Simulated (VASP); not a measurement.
# SrCuSi (P-6m2) in VASP: a series of runs, part 2 of 2

VASP 6.6.1. The steps go on from the part before.

## (5) Single point, PBEsol

This run uses another cell than the first one, of 11.75 Å³/atom.

Input file INCAR:

```
SYSTEM = SrCuSi
PREC = Accurate ; ENCUT = 520
EDIFF = 1E-6 ; ISMEAR = 0
SIGMA = 0.1 ; LREAL = .False.
LASPH = .True. ; NELM = 60
ALGO = Fast ; ISIF = 2
LWAVE = .False. ; LCHARG = .False.
GGA = PS ; NBANDS = 20
```

Input file KPOINTS:

```
regular mesh
0
Gamma
  12 12 16
  0 0 0
```

Input file POSCAR:

```
SrCuSi
1.0
    4.0346613223      0.0000000000      0.0000000000
   -2.0173306612      3.4941192007      0.0000000000
    0.0000000000      0.0000000000      2.5005066123
Sr Si Cu
1 1 1
Direct
    0.0000000000      0.0000000000      0.0000000000
    0.6666666667      0.3333333333      0.5000000000
    0.3333333333      0.6666666667      0.5000000000
```

Potentials or basis: VASP PAW PBE potentials, release 64 (Sr_sv, Si, Cu).

The run is started by

```sh
$ cat potpaw_PBE.64/Sr_sv/POTCAR potpaw_PBE.64/Si/POTCAR potpaw_PBE.64/Cu/POTCAR > POTCAR
$ mpirun -np 1 vasp_std > vasp.out
```

OUTCAR:

```text
SYSTEM = SrCuSi
   PREC = Accurate
   ENCUT = 520
   EDIFF = 1E-6
   ISMEAR = 0
   LREAL = .False.
   LASPH = .True.
   NELM = 60
   ISIF = 2
   GGA = PS

 ion  position               nearest neighbor table
   1  0.000  0.000  0.000-   2 2.64   3 2.64   2 2.64   3 2.64   3 2.64   3 2.64   2 2.64   2 2.64
                             2 2.64   2 2.64   3 2.64   3 2.64
   2  0.667  0.333  0.500-   3 2.33   3 2.33   3 2.33   1 2.64   1 2.64   1 2.64   1 2.64   1 2.64
                             1 2.64
   3  0.333  0.667  0.500-   2 2.33   2 2.33   2 2.33   1 2.64   1 2.64   1 2.64   1 2.64   1 2.64
                             1 2.64

  LATTYP: Found a hexagonal cell.
 ALAT       =     4.0346613223
 C/A-ratio  =     0.6197562602

  Lattice vectors:

 A1 = (   4.0346613223,   0.0000000000,   0.0000000000)
 A2 = (  -2.0173306612,   3.4941192007,   0.0000000000)
 A3 = (   0.0000000000,   0.0000000000,   2.5005066123)

Analysis of symmetry for initial positions (statically):
=====================================================================
 Subroutine PRICEL returns:
 Original cell was already a primitive cell.

 Routine SETGRP: Setting up the symmetry group for a
 hexagonal supercell.
[... 170 lines left out ...]

 E-fermi :  10.6771     XC(G=0): -13.1115

 val. band max:       10.6723980361   @ k =   0.0000   0.0000   0.0625
 cond. band min:      10.6941521828   @ k =   0.4167   0.1667   0.5000
 fundamental gap:      0.0217541467
 Fermi energy:        10.6771081052

 k-point     1 :       0.0000    0.0000    0.0000
  band No.  band energies     occupation
      1     -24.7919      2.00000
      2      -7.1274      2.00000
      3      -7.1274      2.00000
      4      -3.3221      2.00000
      5      -0.9247      2.00000
      6       5.1482      2.00000
[... 541 lines left out ...]
     19      22.3194      0.00000
     20      22.9202      0.00000

 [... further k-points ...]

------------------------ aborting loop because EDIFF is reached ----------------------------------------

  FORCE on cell =-STRESS in cart. coord.  units (eV):
  Direction    XX          YY          ZZ          XY          YZ          ZX
  --------------------------------------------------------------------------------------
  -------------------------------------------------------------------------------------
  Total       20.3044575     20.3044575     20.5389777     -0.0000000     -0.0000000      0.0000000
  in kB      922.8458514    922.8458514    933.5048880     -0.0000000     -0.0000000      0.0000000
  external PRESSURE =     926.3988636 kB  Pullay stress =       0.0000000 kB

 VOLUME and BASIS-vectors are now :
 -----------------------------------------------------------------------------
  energy-cutoff  :      520.00
  volume of cell :       35.25
      direct lattice vectors                 reciprocal lattice vectors
     4.034661322  0.000000000  0.000000000     0.247852278  0.143097579  0.000000000
    -2.017330661  3.494119201  0.000000000     0.000000000  0.286195159  0.000000000
     0.000000000  0.000000000  2.500506612     0.000000000  0.000000000  0.399918958

 POSITION                                       TOTAL-FORCE (eV/Angst)
 -----------------------------------------------------------------------------------
      0.00000      0.00000      0.00000         0.000000     -0.000000      0.000000
      2.01733      1.16471      1.25025        -0.000000      0.000000      0.000000
     -0.00000      2.32941      1.25025         0.000000     -0.000000      0.000000
 -----------------------------------------------------------------------------------
    total drift:                                0.000002     -0.000001     -0.000000

  FREE ENERGIE OF THE ION-ELECTRON SYSTEM (eV)
  ---------------------------------------------------
  free  energy   TOTEN  =        -7.6996178987 eV

  energy  without entropy=       -7.6969852755  energy(sigma->0) =       -7.69830159
```

stdout:

```text
POSCAR found type information on POSCAR SrSiCu
 POSCAR found :  3 types and       3 ions
 scaLAPACK will be used
 -----------------------------------------------------------------------------
|                                                                             |
|                                                                             |
|     You enforced a specific xc type in the INCAR file but a different       |
|     I HOPE YOU KNOW WHAT YOU ARE DOING!                                     |
|                                                                             |
 -----------------------------------------------------------------------------

 LDA part: xc-table for (Slater+PW92), standard interpolation
 POSCAR, INCAR and KPOINTS ok, starting setup
 FFT: planning ... GRIDC
 FFT: planning ... GRID_SOFT
 FFT: planning ... GRID
 WAVECAR not read
 entering main loop
WARNING in EDDRMM: call to ZHEGV failed, returncode =   8  4     18
WARNING in EDDRMM: call to ZHEGV failed, returncode =   6  3     13
WARNING in EDDRMM: call to ZHEGV failed, returncode =   6  3     18
WARNING in EDDRMM: call to ZHEGV failed, returncode =   8  4     19
WARNING in EDDRMM: call to ZHEGV failed, returncode =   6  3     15
WARNING in EDDRMM: call to ZHEGV failed, returncode =   6  3     18
WARNING in EDDRMM: call to ZHEGV failed, returncode =   6  3     19
```

It took 3.8 min on 1 thread of Intel Xeon Platinum 8259CL at 2.50GHz (Skylake/Cascade Lake), shared host; peak memory 0.25 GiB.

Results:

| Property | Result |
| --- | --- |
| Free energy | -7.6996 eV |
| Pressure | 92.6 GPa |
| Band gap on the k mesh | zero (an odd number of electrons rules out a gap without spin polarisation) |

Stress tensor (GPa, compression positive):
```
92.28  0.00  0.00
 0.00 92.28  0.00
 0.00  0.00 93.35
```

Levels at points of the mesh, in eV from the Fermi level:
| k point | band 9 | band 10 | band 11 | band 12 | band 13 | band 14 | band 15 | band 16 |
| --- | --- | --- | --- | --- | --- | --- | --- | --- |
| (0.00, 0.00, 0.00) | -3.67 | -3.67 | -2.81 | -2.81 | -0.16 | 1.65 | 6.50 | 6.50 |
| (0.50, 0.00, 0.00) | -4.22 | -3.70 | -3.64 | -0.59 | 0.59 | 1.97 | 2.46 | 7.17 |
| (0.00, 0.00, 0.50) | -5.09 | -5.09 | -2.18 | -0.15 | -0.15 | 1.89 | 1.89 | 2.94 |
| (0.50, 0.00, 0.50) | -4.51 | -3.46 | -3.05 | -2.99 | -0.67 | -0.26 | 5.07 | 6.36 |

Caveat: the cell stands under pressure; the PAW data sets were made with another functional, which shifts forces and pressure a little; an odd number of electrons without spin polarisation forces a metal; a magnetic or distorted state may lie lower.

## (6) Overview

```tsv
cell	k mesh	further INCAR settings	gap on the mesh (eV)	pressure (GPa)
a = 4.038, b = 4.038, c = 4.582 Å, angles 90.0, 90.0, 120.0°, 3 atoms	12 × 12 × 10	ALGO = Fast; EDIFF = 1e-06; NBANDS = 20	none	1.4
a = 4.070, b = 4.070, c = 4.658 Å, angles 90.0, 90.0, 120.0°, 3 atoms	12 × 12 × 10	ALGO = Fast; EDIFF = 1e-06; NBANDS = 20	none	-0.6
a = 4.235, b = 4.235, c = 3.037 Å, angles 90.0, 90.0, 120.0°, 3 atoms	12 × 12 × 10	ALGO = Fast; EDIFF = 1e-07; NBANDS = 20	none	25.9
a = 4.035, b = 4.035, c = 2.501 Å, angles 90.0, 90.0, 120.0°, 3 atoms	12 × 12 × 16	ALGO = Fast; EDIFF = 1e-06; NBANDS = 20	none	92.6
```

Alike in all rows: task single point; level PBEsol; potentials or basis VASP PAW PBE potentials, release 64 (Sr_sv, Si, Cu); no spin polarisation; cutoff (eV) 520; smearing gaussian 0.1 eV.

Caveats: the PAW data sets were made with another functional, which shifts forces and pressure a little; an odd number of electrons without spin polarisation forces a metal; a magnetic or distorted state may lie lower; the cell stands under pressure (at least some runs).

Absolute energies hang on the potentials; compare differences alone.

The gap in the log of VASP goes by the Fermi energy; the results here count the filled bands.